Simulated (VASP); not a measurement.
# LaGa3Cu (I4mm) in VASP: single point with r2SCAN

Aim: the single point of LaGa3Cu with r2SCAN.

Everything below comes from runs of VASP 6.6.1. Logs are shortened: lines on timing, memory, paths and dates and some standing lists are left out, and cuts for length are marked.

### Step 1. The cell of the first run

The structure is tetragonal, space group I4mm (No. 107). The conventional cell has a = 4.348 Å, b = 4.348 Å, c = 10.604 Å, α = 90.00°, β = 90.00°, γ = 90.00°. La (site symmetry 4mm) has 5 Cu at 3.30 to 4.10 Å and 13 Ga at 3.32 to 4.05 Å and 4 La at 4.35 Å within 4.4 Å. Cu (site symmetry 4mm) has 5 Ga at 2.45 to 2.62 Å and 4 La at 3.30 Å within 3.4 Å. Within 3.5 Å of Ga (site symmetry 2mm) lie 6 Ga at 2.58 to 3.07 Å and 2 Cu at 2.62 Å and 4 La at 3.42 to 3.44 Å. Within 3.4 Å of Ga (site symmetry 4mm) lie 1 Cu at 2.45 Å and 4 Ga at 2.58 Å and 4 La at 3.32 Å.

### Step 2. Single point, r2SCAN

Input file POSCAR:

```
LaGa3Cu
1.0
    0.0000000000      4.3476740000      0.0000000000
    4.3476740000      0.0000000000      0.0000000000
    2.1738370000      2.1738370000     -5.3021180000
La Cu Ga
1 1 3
Direct
    0.1336000000      0.1336000000      0.7328000000
    0.5204000000      0.5204000000      0.9592000000
    0.8827000000      0.3827000000      0.2346000000
    0.3827000000      0.8827000000      0.2346000000
    0.7515000000      0.7515000000      0.4970000000
```

Input file INCAR.step1:

```
SYSTEM = LaGa3Cu
  PREC = Accurate
  ENCUT = 520
  ISMEAR = -1
  SIGMA = 0.1
  LREAL = .FALSE.
  LASPH = .TRUE.
  NELM = 60
  NBANDS = 38
  GGA = PE
  ALGO = Normal
  EDIFF = 1E-4
  LWAVE = .TRUE.
  LCHARG = .FALSE.
```

Input file INCAR.step2:

```
SYSTEM = LaGa3Cu
  PREC = Accurate
  ENCUT = 520
  EDIFF = 1E-6
  ISMEAR = -1
  SIGMA = 0.1
  LREAL = .FALSE.
  LASPH = .TRUE.
  NELM = 60
  ALGO = Normal
  ISIF = 2
  LWAVE = .FALSE.
  LCHARG = .TRUE.
  METAGGA = R2SCAN
  LMIXTAU = .TRUE.
  LELF = .TRUE.
  LVHAR = .TRUE.
  NBANDS = 38
  ISTART = 1
```

Input file KPOINTS:

```
regular mesh
0
G
  8 8 8
  0 0 0
```

Potentials or basis: VASP PAW PBE potentials, release 64 (La, Cu, Ga_d).

On the command line:

```console
$ cat potpaw_PBE.64/La/POTCAR potpaw_PBE.64/Cu/POTCAR potpaw_PBE.64/Ga_d/POTCAR > POTCAR
$ cp INCAR.step1 INCAR
$ mpirun -np 1 vasp_std > vasp.out
$ cp INCAR.step2 INCAR
$ mpirun -np 1 vasp_std > vasp.out
```

OUTCAR:

```text
SYSTEM = LaGa3Cu
   PREC = Accurate
   ENCUT = 520
   EDIFF = 1E-6
   ISMEAR = -1
   LREAL = .FALSE.
   LASPH = .TRUE.
   NELM = 60
   ISIF = 2
   METAGGA = R2SCAN
   ISTART = 1

 ion  position               nearest neighbor table
   1  0.134  0.134  0.733-
   2  0.520  0.520  0.959-   5 2.45   4 2.62   3 2.62   4 2.62   3 2.62
   3  0.883  0.383  0.235-   5 2.58   5 2.58   2 2.62   2 2.62
   4  0.383  0.883  0.235-   5 2.58   5 2.58   2 2.62   2 2.62
   5  0.752  0.752  0.497-   2 2.45   3 2.58   4 2.58   3 2.58   4 2.58

  LATTYP: Found a body centered tetragonal cell.
 ALAT       =     4.3476740000
 C/A-ratio  =     2.4390595983

  Lattice vectors:

 A1 = (  -2.1738370000,   2.1738370000,   5.3021180000)
 A2 = (   2.1738370000,  -2.1738370000,   5.3021180000)
 A3 = (   2.1738370000,   2.1738370000,  -5.3021180000)

Analysis of symmetry for initial positions (statically):
=====================================================================
 Subroutine PRICEL returns:
 Original cell was already a primitive cell.

 Routine SETGRP: Setting up the symmetry group for a
 body centered tetragonal supercell.

 Subroutine GETGRP returns: Found  8 space group operations
 (whereof  8 operations were pure point group operations)
 out of a pool of 16 trial point group operations.

The static configuration has the point symmetry C_4v.

Analysis of symmetry for dynamics (positions and initial velocities):
=====================================================================
 Subroutine PRICEL returns:
 Original cell was already a primitive cell.

 Routine SETGRP: Setting up the symmetry group for a
 body centered tetragonal supercell.

 Subroutine GETGRP returns: Found  8 space group operations
 (whereof  8 operations were pure point group operations)
 out of a pool of 16 trial point group operations.

The dynamic configuration has the point symmetry C_4v.

 Subroutine INISYM returns: Found  8 space group operations
 (whereof  8 operations are pure point group operations),
 and found     1 'primitive' translations

----------------------------------------------------------------------------------------

                                     Primitive cell

  volume of cell :     100.2221

  direct lattice vectors                    reciprocal lattice vectors
     0.000000000  4.347674000  0.000000000     0.000000000  0.230008046  0.094301937
     4.347674000  0.000000000  0.000000000     0.230008046  0.000000000  0.094301937
     2.173837000  2.173837000 -5.302118000     0.000000000  0.000000000 -0.188603875

  length of vectors
     4.347674000  4.347674000  6.128914251     0.248589132  0.248589132  0.188603875

  position of ions in fractional coordinates (direct lattice)
     0.133600000  0.133600000  0.732800000
     0.520400000  0.520400000  0.959200000
     0.882700000  0.382700000  0.234600000
     0.382700000  0.882700000  0.234600000
     0.751500000  0.751500000  0.497000000

  ion indices of the primitive-cell ions
   primitive index   ion index
                 1           1
                 2           2
                 3           3
                 4           4
                 5           5

----------------------------------------------------------------------------------------

 KPOINTS: regular mesh

Automatic generation of k-mesh.
 Grid dimensions read from file:
 generate k-points for:    8    8    8

 Generating k-lattice:

  Cartesian coordinates                     Fractional coordinates (reciprocal lattice)
     0.000000000  0.028751006  0.011787742     0.125000000  0.000000000  0.000000000
     0.028751006  0.000000000  0.011787742     0.000000000  0.125000000  0.000000000
     0.000000000  0.000000000 -0.023575484     0.000000000  0.000000000  0.125000000

  Length of vectors
     0.031073641  0.031073641  0.023575484

  Shift w.r.t. Gamma in fractional coordinates (k-lattice)
     0.000000000  0.000000000  0.000000000

 Subroutine IBZKPT returns following result:
 ===========================================

 Found     59 irreducible k-points:

 Following reciprocal coordinates:
            Coordinates               Weight
  0.000000  0.000000  0.000000      1.000000
  0.125000  0.000000  0.000000      8.000000
  0.250000  0.000000  0.000000      8.000000
  0.375000  0.000000  0.000000      8.000000
  0.500000  0.000000  0.000000      4.000000
  0.125000  0.125000  0.000000      8.000000
[... 16 lines left out ...]
  0.250000  0.000000  0.125000      4.000000
  0.375000  0.000000  0.125000      8.000000
 [... further k-points ...]
   k-points           NKPTS =     59   k-points in BZ     NKDIM =     59   number of bands    NBANDS=     38
   number of dos      NEDOS =    301   number of ions     NIONS =      5
   total plane-waves  NPLWV =  49152
   dimension x,y,z NGX =    32 NGY =   32 NGZ =   48
   dimension x,y,z NGXF=    64 NGYF=   64 NGZF=   96
   ions per type =               1   1   3
   NGX,Y,Z   is equivalent  to a cutoff of  12.24, 12.24, 13.02 a.u.
   NGXF,Y,Z  is equivalent  to a cutoff of  24.47, 24.47, 26.04 a.u.
 SYSTEM =  LaGa3Cu
   PREC   = accura    normal or accurate (medium, high low for compatibility)
   ISTART =      1    job   : 0-new  1-cont  2-samecut
   ICHARG =      0    charge: 1-file 2-atom 10-const
   ISPIN  =      1    spin polarized calculation?
   LNONCOLLINEAR =      F non collinear calculations
   LSORBIT =      F    spin-orbit coupling
   LASPH  =      T    aspherical Exc in radial PAW
   ENCUT  =  520.0 eV  38.22 Ry    6.18 a.u.   8.08  8.08 11.40*2*pi/ulx,y,z
   NELM   =     60;   NELMIN=  2; NELMDL=  0     # of ELM steps
   EDIFF  = 0.1E-05   stopping-criterion for ELM
   LREAL  =      F    real-space projection
   EDIFFG = 0.1E-04   stopping-criterion for IOM
   NSW    =      0    number of steps for IOM
   IBRION =     -1    ionic relax: 0-MD 1-quasi-New 2-CG
   NFREE  =      0    steps in history (QN), initial steepest desc. (CG)
   ISIF   =      2    stress and relaxation
   ISYM   =      2    0-nonsym 1-usesym 2-fastsym
   POTIM  = 0.5000    time-step for ionic-motion
   TEBEG  =    0.0;   TEEND  =   0.0 temperature during run
   PSTRESS=    0.0 pullay stress
   NELECT =      61.0000    total number of electrons
   NUPDOWN=      -1.0000    fix difference up-down
   EMIN   =  10.00;   EMAX   =-10.00  energy-range for DOS
   EFERMI =   0.00;   METHOD = LEGACY
   ISMEAR =    -1;   SIGMA  =   0.10  broadening in eV -4-tet -1-fermi 0-gaus
   EFERMI_NEDOS =   21; number of points for ismear=-14 and -15
   IALGO  =     38    algorithm
   IMIX   =      4    mixing-type and parameters
     AMIX     =   0.40;   BMIX     =  1.00
     AMIX_MAG =   1.60;   BMIX_MAG =  1.00
  volume/ion in A,a.u.               =      20.04       135.27
  Fermi-wavevector in a.u.,A,eV,Ry     =   1.387385  2.621778 26.189000  1.924837
  Thomas-Fermi vector in A             =   2.511611
   LORBIT       =      0    0 simple, 1 ext, 2 COOP (PROOUT), +10 PAW based schemes
   METAGGA = R2SCAN    functional components
   LHFCALC =     F    Hartree Fock is set to
   AEXX    =    0.0000 exact exchange contribution
   IVDW    =     0    specifies the selected vdW correction
   LEPSILON=     F    determine dielectric tensor
   LRPA    =     F    only Hartree local field effects (RPA)
 non-spin polarized calculation
  energy-cutoff  :      520.00
  volume of cell :      100.22
 maximum number of plane-waves:      2732
   NGX = 17   NGY = 17   NGZ = 23

 number of electron      60.9999994 magnetization

 Free energy of the ion-electron system (eV)
  ---------------------------------------------------
  ext. energy  EPLUGINS =         0.00000000
  ---------------------------------------------------
  free energy    TOTEN  =       -77.73925428 eV

  energy without entropy =      -77.68089907  energy(sigma->0) =      -77.71007667

 E-fermi :   6.8869     XC(G=0): -11.8558

 val. band max:        6.8481640926   @ k =   0.0000   0.0000   0.3750
 cond. band min:       6.9665989354   @ k =  -0.1250  -0.3750   0.1250
 fundamental gap:      0.1184348428
 Fermi energy:         6.8869245815

 k-point     1 :       0.0000    0.0000    0.0000
  band No.  band energies     occupation
      1     -27.1287      2.00000
      2     -10.5368      2.00000
      3     -10.3182      2.00000
      4     -10.3181      2.00000
      5      -8.5417      2.00000
      6      -8.4949      2.00000
[... 30 lines left out ...]
     37       9.2172      0.00000
     38       9.3739      0.00000

 k-point     2 :       0.1250    0.0000    0.0000
  band No.  band energies     occupation
      1     -27.1268      2.00000
      2     -10.5344      2.00000
      3     -10.3576      2.00000
      4     -10.3159      2.00000
      5      -8.5331      2.00000
      6      -8.5232      2.00000
[... 30 lines left out ...]
     37       9.2124      0.00000
     38       9.3793      0.00000

 k-point     3 :       0.2500    0.0000    0.0000
  band No.  band energies     occupation
      1     -27.1224      2.00000
      2     -10.5284      2.00000
      3     -10.4493      2.00000
      4     -10.3103      2.00000
      5      -8.5388      2.00000
      6      -8.5177      2.00000
[... 30 lines left out ...]
     37       9.1886      0.00000
     38       9.3572      0.00000

 k-point     4 :       0.3750    0.0000    0.0000
  band No.  band energies     occupation
      1     -27.1180      2.00000
      2     -10.5447      2.00000
      3     -10.5142      2.00000
      4     -10.3046      2.00000
      5      -8.5363      2.00000
      6      -8.5106      2.00000
[... 30 lines left out ...]
     37       9.1921      0.00000
     38       9.2701      0.00000
[... 703 lines left out ...]
      4     -10.3173      2.00000
      5      -8.5415      2.00000
      6      -8.4954      2.00000
[... 30 lines left out ...]
     37       9.2150      0.00000
     38       9.3638      0.00000

 k-point    23 :       0.2500    0.0000    0.1250
  band No.  band energies     occupation
      1     -27.1225      2.00000
      2     -10.5220      2.00000
      3     -10.4509      2.00000
      4     -10.3109      2.00000
      5      -8.5373      2.00000
      6      -8.5182      2.00000
[... 30 lines left out ...]
     37       9.1992      0.00000
     38       9.3603      0.00000

 k-point    24 :       0.3750    0.0000    0.1250
  band No.  band energies     occupation
      1     -27.1180      2.00000
      2     -10.5417      2.00000
      3     -10.5128      2.00000
      4     -10.3052      2.00000
      5      -8.5343      2.00000
      6      -8.5113      2.00000
[... 30 lines left out ...]
     37       9.1925      0.00000
     38       9.3166      0.00000

 [... further k-points ...]

------------------------ aborting loop because EDIFF is reached ----------------------------------------

  FORCE on cell =-STRESS in cart. coord.  units (eV):
  Direction    XX          YY          ZZ          XY          YZ          ZX
  --------------------------------------------------------------------------------------
  -------------------------------------------------------------------------------------
  Total       -2.2446442     -2.2446442     -2.0279089      0.0000000     -0.0000000      0.0000000
  in kB      -35.8834965    -35.8834965    -32.4187063      0.0000000     -0.0000000      0.0000000
  external PRESSURE =     -34.7285664 kB  Pullay stress =       0.0000000 kB

 VOLUME and BASIS-vectors are now :
 -----------------------------------------------------------------------------
  energy-cutoff  :      520.00
  volume of cell :      100.22
      direct lattice vectors                 reciprocal lattice vectors
     0.000000000  4.347674000  0.000000000     0.000000000  0.230008046  0.094301937
     4.347674000  0.000000000  0.000000000     0.230008046  0.000000000  0.094301937
     2.173837000  2.173837000 -5.302118000     0.000000000  0.000000000 -0.188603875

 POSITION                                       TOTAL-FORCE (eV/Angst)
 -----------------------------------------------------------------------------------
      2.17384      2.17384     -3.88539        -0.000000     -0.000000     -0.194429
      4.34767      4.34767     -5.08579         0.000000      0.000000     -0.623447
      2.17384      4.34767     -1.24388         0.000000      0.000000      0.845902
      4.34767      2.17384     -1.24388         0.000000      0.000000      0.845902
      4.34767      4.34767     -2.63515        -0.000000     -0.000000     -0.873929
 -----------------------------------------------------------------------------------
    total drift:                                0.000694      0.000694     -0.006795

  FREE ENERGIE OF THE ION-ELECTRON SYSTEM (eV)
  ---------------------------------------------------
  free  energy   TOTEN  =       -77.7392542759 eV

  energy  without entropy=      -77.6808990688  energy(sigma->0) =      -77.71007667
```

Run time: 13 min. Hardware: 1 thread of Intel Xeon Platinum 8259CL at 2.50GHz (Skylake/Cascade Lake), shared host; peak memory 0.4 GiB.

What came out:

```yaml
Free_energy: -77.7393 eV
Pressure: -3.5 GPa
Largest_force: 0.874 eV/Å
Band_gap_on_the_k_mesh: zero (an odd number of electrons rules out a gap without spin polarisation)
```

Forces in eV/Å, atoms in the order of the input:
```
La   0.000  0.000 -0.194
Cu   0.000  0.000 -0.623
Ga   0.000  0.000  0.846
Ga   0.000  0.000  0.846
Ga   0.000  0.000 -0.874
```

Levels at points of the mesh, in eV from the Fermi level:
```tsv
k point	band 28	band 29	band 30	band 31	band 32	band 33	band 34	band 35
(0.00, 0.00, 0.00)	-1.97	-1.79	-1.79	0.10	1.48	1.48	2.18	2.28
(0.50, 0.00, 0.00)	-2.67	-1.19	0.22	0.45	0.66	1.34	1.74	2.18
(0.50, 0.50, 0.00)	-2.86	-2.42	-1.82	-1.37	2.00	2.12	2.19	2.36
(0.00, 0.00, 0.50)	-1.84	-1.84	0.34	1.47	1.59	1.59	1.70	1.96
```

Caveat: the cell stands under tension; the PAW data sets were made with another functional, which shifts forces and pressure a little; spin-orbit coupling is left out, which moves the levels of the heavy elements.

The gap in the log of VASP goes by the Fermi energy; the results here count the filled bands.